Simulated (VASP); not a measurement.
# LiSi15C16 (a cell with a defect) in VASP: further runs

The runs below take LiSi15C16 (a cell with a defect) through single point, with PBE, LDA.

All numbers are computed with VASP 6.6.1; they aren't measurements. Logs are shortened: lines on timing, memory, paths and dates and some standing lists are left out, and cuts for length are marked.

## Step 1: The cell of the first run

The cell holds a defect, 32 atoms: a = 6.188 Å, b = 6.188 Å, c = 10.129 Å, α = 90.00°, β = 90.00°, γ = 120.00°.

## Step 2: Single point, PBE

Input file INCAR:

```
PREC = Accurate
ENCUT = 650
EDIFF = 1E-6
ISMEAR = -1
SIGMA = 0.01
LREAL = Auto
LASPH = T
NELM = 120
ALGO = Normal
ISIF = 2
LWAVE = F
LCHARG = T
GGA = PE
LELF = T
LVHAR = T
NBANDS = 86
NELECT = 126.0
GGA_COMPAT = F
```

Input file KPOINTS:

```
Automatic mesh
0
Gamma
  1 1 1
```

Input file POSCAR:

```
LiSi15C16
1.0
    6.1879230256      0.0000000581      0.0000000000
   -3.0939615631      5.3588985078      0.0000000000
    0.0000000000      0.0000000000     10.1287833594
Si Li C
15 1 16
Direct
    0.3343661203      0.1647753866      0.9373752066
   -0.0004640790     -0.0025295725      0.6915024540
   -0.0010240168      0.0010591645      0.1874558023
    0.3338710199      0.6637450661      0.9372861757
    0.1762521032      0.8443099542      0.4285335102
   -0.0042255489      0.5040239003      0.6933084664
   -0.0003350567      0.4980499287      0.1899287633
    0.8348341630      0.1651055345      0.9372957795
    0.6493713024      0.3218682932      0.4292480002
    0.4992992852     -0.0017424111      0.6868957205
    0.4994335868     -0.0014722547      0.1826470412
    0.8351385965      0.6656954502      0.9432205864
    0.6603692238      0.8297916222      0.4311835009
    0.5020303145      0.4997571025      0.6907032333
    0.4974644757      0.4983704231      0.1870109011
    0.1532744522      0.3371228936      0.4539086426
    0.3347547288      0.1646841325      0.7491323985
    0.1662966608      0.3318228983      0.2424773519
   -0.0276835818     -0.0537165476      0.5070122128
    0.0013628396      0.0004374377      0.0000279120
    0.3329961178      0.6646329387      0.7480304908
    0.1663527840      0.8348169525      0.2457603050
   -0.0407337022      0.5363510111      0.5094884697
    0.0012971577      0.4971822093      0.0013879048
    0.8343672520      0.1661515498      0.7475663975
    0.6633768892      0.3311716890      0.2464546822
    0.5000273791     -0.0017903121      0.5003087082
    0.5002404395     -0.0021304635     -0.0026281207
    0.8330708707      0.6669510523      0.7589276554
    0.6636205917      0.8327929359      0.2466847793
    0.5385068188      0.5191420811      0.5068671981
    0.4993818962      0.4976850695     -0.0002799889
```

Potentials or basis: VASP PAW PBE potentials, release 64 (Si, Li_sv, C).

Started as:

```sh
cat potpaw_PBE.64/Si/POTCAR potpaw_PBE.64/Li_sv/POTCAR potpaw_PBE.64/C/POTCAR > POTCAR
mpirun -np 1 vasp_gam > vasp.out
```

OUTCAR:

```text
PREC = Accurate
   ENCUT = 650
   EDIFF = 1E-6
   ISMEAR = -1
   LREAL = Auto
   LASPH = T
   NELM = 120
   ISIF = 2
   GGA = PE
   NELECT = 126.0

 ion  position               nearest neighbor table
   1  0.334  0.165  0.937-  28 1.88  32 1.89  20 1.89  17 1.91  11 3.05   2 3.07  14 3.08   4 3.09
                            12 3.09   8 3.09   8 3.10  15 3.10  10 3.10   4 3.10  12 3.10   3 3.11
   2  1.000  0.997  0.692-  25 1.88  19 1.89  17 1.89  29 1.90   6 3.04   8 3.06   1 3.07  14 3.08
                            10 3.09  10 3.10  12 3.11  14 3.11   6 3.15
   3  0.999  0.001  0.187-  18 1.86  22 1.88  30 1.89  20 1.90   5 3.03  12 3.06  13 3.06   7 3.07
                            15 3.08  11 3.08   8 3.08  11 3.11   1 3.11  15 3.11   7 3.11
   4  0.334  0.664  0.937-  32 1.89  28 1.89  24 1.90  21 1.92   6 3.06  11 3.07  14 3.07  15 3.08
                             8 3.09   1 3.09  12 3.09  12 3.10   1 3.10   8 3.10  10 3.11   7 3.12
   5  0.176  0.844  0.429-  19 1.85  22 1.85  27 1.88  23 1.88   9 2.94   3 3.03  11 3.03  13 3.04
                             7 3.05  10 3.14  13 3.15
   6  0.996  0.504  0.693-  29 1.87  21 1.89  25 1.89  23 1.90   2 3.04  14 3.04  12 3.06   4 3.06
                             8 3.07  10 3.09  10 3.10  14 3.15   2 3.15
   7  1.000  0.498  0.190-  18 1.86  26 1.89  22 1.89  24 1.91   5 3.05   9 3.07  12 3.07   3 3.07
                            15 3.08  11 3.09  11 3.10  15 3.11   3 3.11   8 3.12   4 3.12
   8  0.835  0.165  0.937-  20 1.89  28 1.89  24 1.89  25 1.92   2 3.06  11 3.07   6 3.07   3 3.08
                             4 3.09  12 3.09   1 3.09   1 3.10  12 3.10   4 3.10  10 3.11   7 3.12
   9  0.649  0.322  0.429-  31 1.85  26 1.85  27 1.88  23 1.89   5 2.94  15 3.02  11 3.04   7 3.07
                            13 3.08  13 3.11  10 3.13
  10  0.499  0.998  0.687-  17 1.88  27 1.89  21 1.89  25 1.90   6 3.09   2 3.09  14 3.09  14 3.10
                             1 3.10   2 3.10   6 3.10   4 3.11   8 3.11   9 3.13  13 3.13   5 3.14
  11  0.499  0.999  0.183-  28 1.88  30 1.88  22 1.90  26 1.90   5 3.03   9 3.04   1 3.05   4 3.07
                             8 3.07  13 3.08   3 3.08  15 3.09   7 3.09   7 3.10  15 3.10   3 3.11
  12  0.835  0.666  0.943-  29 1.87  20 1.88  24 1.89  32 1.89   3 3.06  15 3.06   6 3.06   7 3.07
                             1 3.09   8 3.09   4 3.09   4 3.10   8 3.10   1 3.10   2 3.11  14 3.12
  13  0.660  0.830  0.431-  31 1.84  19 1.86  30 1.87  27 1.90   5 3.04  15 3.04   3 3.06  11 3.08
                             9 3.08   9 3.11  10 3.13   5 3.15
  14  0.502  0.500  0.691-  31 1.87  21 1.88  17 1.89  29 1.90   6 3.04   4 3.07   1 3.08   2 3.08
                            10 3.09  10 3.10   2 3.11  12 3.12   6 3.15
  15  0.497  0.498  0.187-  18 1.86  26 1.88  30 1.89  32 1.90   9 3.02  13 3.04  12 3.06   7 3.08
                             3 3.08   4 3.08  11 3.09   1 3.10  11 3.10   3 3.11   7 3.11
  16  0.153  0.337  0.454-  31 2.13  18 2.14  19 2.16  23 2.18
  17  0.335  0.165  0.749-  10 1.88   2 1.89  14 1.89   1 1.91
  18  0.166  0.332  0.242-   3 1.86   7 1.86  15 1.86  16 2.14
  19  0.972  0.946  0.507-   5 1.85  13 1.86   2 1.89  16 2.16
  20  0.001  0.000  0.000-  12 1.88   8 1.89   1 1.89   3 1.90
  21  0.333  0.665  0.748-  14 1.88   6 1.89  10 1.89   4 1.92
[... 202 lines left out ...]
   IMIX   =      4    mixing-type and parameters
     AMIX     =   0.40;   BMIX     =  1.00
     AMIX_MAG =   1.60;   BMIX_MAG =  1.00
  volume/ion in A,a.u.               =      10.50        70.83
  Fermi-wavevector in a.u.,A,eV,Ry     =   1.180699  2.231197 18.967196  1.394050
  Thomas-Fermi vector in A             =   2.316986
   LORBIT       =      0    0 simple, 1 ext, 2 COOP (PROOUT), +10 PAW based schemes
   GGA     = PE    functional components
   LHFCALC =     F    Hartree Fock is set to
   AEXX    =    0.0000 exact exchange contribution
   IVDW    =     0    specifies the selected vdW correction
   LEPSILON=     F    determine dielectric tensor
   LRPA    =     F    only Hartree local field effects (RPA)
 non-spin polarized calculation
  energy-cutoff  :      650.00
  volume of cell :      335.88
 maximum number of plane-waves:      6307
 NGX is ok and might be reduce to    50
   NGX = 25   NGY = 25   NGZ = 43

 number of electron     126.0000001 magnetization

 Free energy of the ion-electron system (eV)
  ---------------------------------------------------
  ext. energy  EPLUGINS =         0.00000000
  ---------------------------------------------------
  free energy    TOTEN  =      -223.20686501 eV

  energy without entropy =     -223.18991649  energy(sigma->0) =     -223.19839075

 E-fermi :   8.2951     XC(G=0): -11.0634

 val. band max:        8.2778203727   @ k =   0.0000   0.0000   0.0000
 cond. band min:       8.3124216369   @ k =   0.0000   0.0000   0.0000
 fundamental gap:      0.0346012642
 Fermi energy:         8.2951210048

 k-point     1 :       0.0000    0.0000    0.0000
  band No.  band energies     occupation
      1     -37.1847      2.00000
      2      -7.6101      2.00000
      3      -6.4585      2.00000
      4      -6.3191      2.00000
      5      -4.4250      2.00000
      6      -4.2768      2.00000
[... 67 lines left out ...]
     74      12.0419      0.00000
     75      12.5410      0.00000
 [bands above 75 left out]

------------------------ aborting loop because EDIFF is reached ----------------------------------------

  FORCE on cell =-STRESS in cart. coord.  units (eV):
  Direction    XX          YY          ZZ          XY          YZ          ZX
  --------------------------------------------------------------------------------------
  -------------------------------------------------------------------------------------
  Total        5.9236746      4.8022790    -11.6784645     -0.1220667      0.1629146     -1.8513574
  in kB       28.2568704     22.9076349    -55.7081338     -0.5822774      0.7771286     -8.8312694
  external PRESSURE =      -1.5145428 kB  Pullay stress =       0.0000000 kB

 VOLUME and BASIS-vectors are now :
 -----------------------------------------------------------------------------
  energy-cutoff  :      650.00
  volume of cell :      335.88
      direct lattice vectors                 reciprocal lattice vectors
     6.187923026  0.000000058  0.000000000     0.161605112  0.093302757  0.000000000
    -3.093961563  5.358898508  0.000000000    -0.000000002  0.186605511  0.000000000
     0.000000000  0.000000000 10.128783359     0.000000000  0.000000000  0.098728541

 POSITION                                       TOTAL-FORCE (eV/Angst)
 -----------------------------------------------------------------------------------
      1.55922      0.88301      9.49447        -0.084250      0.101348      0.655144
      3.09892      5.34534      7.00408         0.041869     -0.066553      0.549032
      6.17831      0.00568      1.89870         0.037234      0.821388      0.400408
      0.01237      3.55694      9.49357        -0.041399      0.002631      0.675154
     -1.52163      4.52457      4.34052         0.196420     -0.319605     -0.321684
      4.60235      2.70101      7.02237         0.275613     -0.216996      0.294536
[... 24 lines left out ...]
      1.72603      2.78203      5.13395         0.594199      0.180767      0.512914
      1.55032      2.66704     10.12595         0.208892      0.096409     -0.446092
 -----------------------------------------------------------------------------------
    total drift:                                0.010861     -0.018292     -0.000049

  FREE ENERGIE OF THE ION-ELECTRON SYSTEM (eV)
  ---------------------------------------------------
  free  energy   TOTEN  =      -223.2068650056 eV

  energy  without entropy=     -223.1899164870  energy(sigma->0) =     -223.19839075
```

stdout:

```text
POSCAR found type information on POSCAR SiLiC
 POSCAR found :  3 types and      32 ions
 scaLAPACK will be used
 LDA part: xc-table for (Slater+PW92), standard interpolation
 POSCAR, INCAR and KPOINTS ok, starting setup
 FFT: planning ... GRIDC
 FFT: planning ... GRID_SOFT
 FFT: planning ... GRID
 WAVECAR not read
 entering main loop
 the old and the new charge density differ
 old charge density:   127.00000 new  126.00000
    0.359E+01
```

Run time: 3 min. Hardware: 1 thread of Intel Xeon 8481C, shared host; peak memory 0.5 GiB.

What came out:

* Free energy: -223.2069 eV
* Largest force: 1.121 eV/Å

Forces on the atoms (eV/Å):
```
Si  -0.084  0.101  0.655
Si   0.042 -0.067  0.549
Si   0.037  0.821  0.400
Si  -0.041  0.003  0.675
Si   0.196 -0.320 -0.322
Si   0.276 -0.217  0.295
Si   0.772 -0.391  0.185
Si  -0.052  0.060  0.656
Si   0.489 -0.012 -0.288
Si   0.127  0.007  0.726
Si  -0.118  0.054  0.487
Si  -0.172 -0.081  0.439
Si  -0.658  0.557 -0.644
Si  -0.129 -0.105  0.770
Si  -0.829 -0.442  0.304
Li   0.111 -0.069 -1.082
C   -0.195  0.074 -0.740
C   -0.114  0.136 -0.979
C    0.176 -0.745  0.819
C    0.000 -0.193 -0.426
C   -0.248 -0.045 -0.621
C    0.229 -0.042  0.054
C   -0.349  0.426  0.555
C   -0.195  0.106 -0.482
C   -0.081  0.234 -0.616
C    0.063 -0.129  0.012
C   -0.048 -0.038 -0.995
C    0.069 -0.013 -0.527
C   -0.251  0.151  0.059
C    0.176 -0.100  0.014
C    0.594  0.181  0.513
C    0.209  0.096 -0.446
```

Caveat: the k points lie up to 1.17 Å⁻¹ apart, too coarse for converged energies, forces and pressures; the cell carries a net charge on a neutralising background, which shifts energy and pressure; the cell is charged against a uniform background, so pressure and absolute levels hang on convention.

## Step 3: Single point, LDA

Input file INCAR:

```
SYSTEM = LiSi15C16
PREC = Accurate ; ENCUT = 650
EDIFF = 1E-6 ; ISMEAR = -1
SIGMA = 0.01 ; LREAL = Auto
LASPH = .TRUE. ; NELM = 120
ALGO = Normal ; ISIF = 2
LWAVE = .FALSE. ; LCHARG = .TRUE.
LELF = .TRUE. ; LVHAR = .TRUE.
NBANDS = 86 ; NELECT = 128.0
GGA_COMPAT = .FALSE.
```

Input file KPOINTS:

```
Automatic mesh
0
Gamma
  1 1 1
  0.25 0.25 0.25
```

Input file POSCAR:

```
LiSi15C16
1.0
    6.1879230256      0.0000000581      0.0000000000
   -3.0939615631      5.3588985078      0.0000000000
    0.0000000000      0.0000000000     10.1287833594
Si Li C
15 1 16
Direct
    0.3337882659      0.1632647765      0.9389118453
    0.0047872571     -0.0028763128      0.6867809823
   -0.0002727220      0.0065754324      0.1887630417
    0.3322314243      0.6625236011      0.9379446667
    0.1743204236      0.8461748609      0.4345039889
   -0.0020192854      0.5005456731      0.6893613638
   -0.0016648752      0.4985327812      0.1890614244
    0.8356468282      0.1654825559      0.9378308409
    0.6535347865      0.3247473669      0.4347341242
    0.5017246769     -0.0036747635      0.6873318004
    0.4992076456     -0.0021080946      0.1881240819
    0.8327387194      0.6657710807      0.9395409562
    0.6744499796      0.8268817032      0.4404342888
    0.5015343398      0.4935559047      0.6877498753
    0.4893035115      0.4961678823      0.1896433096
    0.1714038813      0.3424893417      0.4330321081
    0.3368665297      0.1612003694      0.7527325126
    0.1584724342      0.3349373345      0.2403568285
    0.0008846253     -0.0153416180      0.5064345078
   -0.0008675021     -0.0024714491      0.0008218679
    0.3341634417      0.6615659701      0.7495577947
    0.1649560085      0.8367446453      0.2484148456
   -0.0278252315      0.5281548831      0.5057440218
   -0.0021997683      0.5002657656      0.0001816592
    0.8366899215      0.1638986688      0.7493964075
    0.6608058442      0.3325578302      0.2487470075
    0.5043458577     -0.0047470041      0.5012850899
    0.5006837521     -0.0026734736      0.0008763976
    0.8336262888      0.6653798656      0.7561864483
    0.6642583434      0.8319035492      0.2509072632
    0.5189801871      0.5021124103      0.5086264171
    0.4994307170      0.4981405913      0.0010060839
```

Potentials or basis: VASP PAW LDA potentials, release 64 (Si, Li_sv, C).

Started as:

```sh
cat potpaw_LDA.64/Si/POTCAR potpaw_LDA.64/Li_sv/POTCAR potpaw_LDA.64/C/POTCAR > POTCAR
mpirun -np 1 vasp_std > vasp.out
```

It took 10 min on 1 thread of Intel Xeon 8481C, shared host; peak memory 0.47 GiB.

The run converged. Its results:

| Quantity | Value |
| --- | --- |
| Free energy | -254.0280 eV |
| Largest force | 0.542 eV/Å |

Forces in eV/Å, atoms in the order of the input:
```
Si  -0.093  0.103  0.059
Si  -0.021 -0.023  0.150
Si  -0.066  0.027  0.066
Si  -0.059  0.062 -0.049
Si   0.102 -0.490  0.089
Si   0.084 -0.051 -0.399
Si  -0.133  0.094 -0.051
Si  -0.126  0.049 -0.059
Si   0.448  0.252  0.172
Si   0.142 -0.066 -0.041
Si  -0.138  0.100 -0.027
Si  -0.151 -0.006 -0.009
Si  -0.302  0.179 -0.209
Si   0.027  0.097  0.212
Si  -0.119  0.035 -0.043
Li  -0.136 -0.026 -0.002
C   -0.164  0.084 -0.129
C    0.358 -0.069 -0.116
C   -0.288 -0.214  0.060
C    0.037 -0.022  0.007
C   -0.131  0.107  0.126
C    0.145 -0.080 -0.044
C    0.288 -0.221  0.194
C    0.059 -0.066  0.000
C   -0.163  0.080  0.106
C    0.093 -0.125 -0.054
C   -0.089  0.037  0.070
C    0.090 -0.050  0.005
C   -0.144  0.080 -0.025
C    0.217 -0.116  0.109
C    0.143  0.249 -0.191
C    0.090 -0.010  0.024
```

Levels at points of the mesh, in eV from the Fermi level:
| k point | band 60 | band 61 | band 62 | band 63 | band 64 | band 65 | band 66 | band 67 | band 68 | band 69 |
| --- | --- | --- | --- | --- | --- | --- | --- | --- | --- | --- |
| (0.25, 0.25, 0.25) | -1.61 | -1.42 | -1.10 | -0.73 | -0.19 | 0.26 | 3.21 | 3.36 | 3.56 | 3.71 |

Caveat: the k points lie up to 0.59 Å⁻¹ apart; the cell carries a net charge on a neutralising background, which shifts energy and pressure; the cell is charged against a uniform background, so pressure and absolute levels hang on convention.
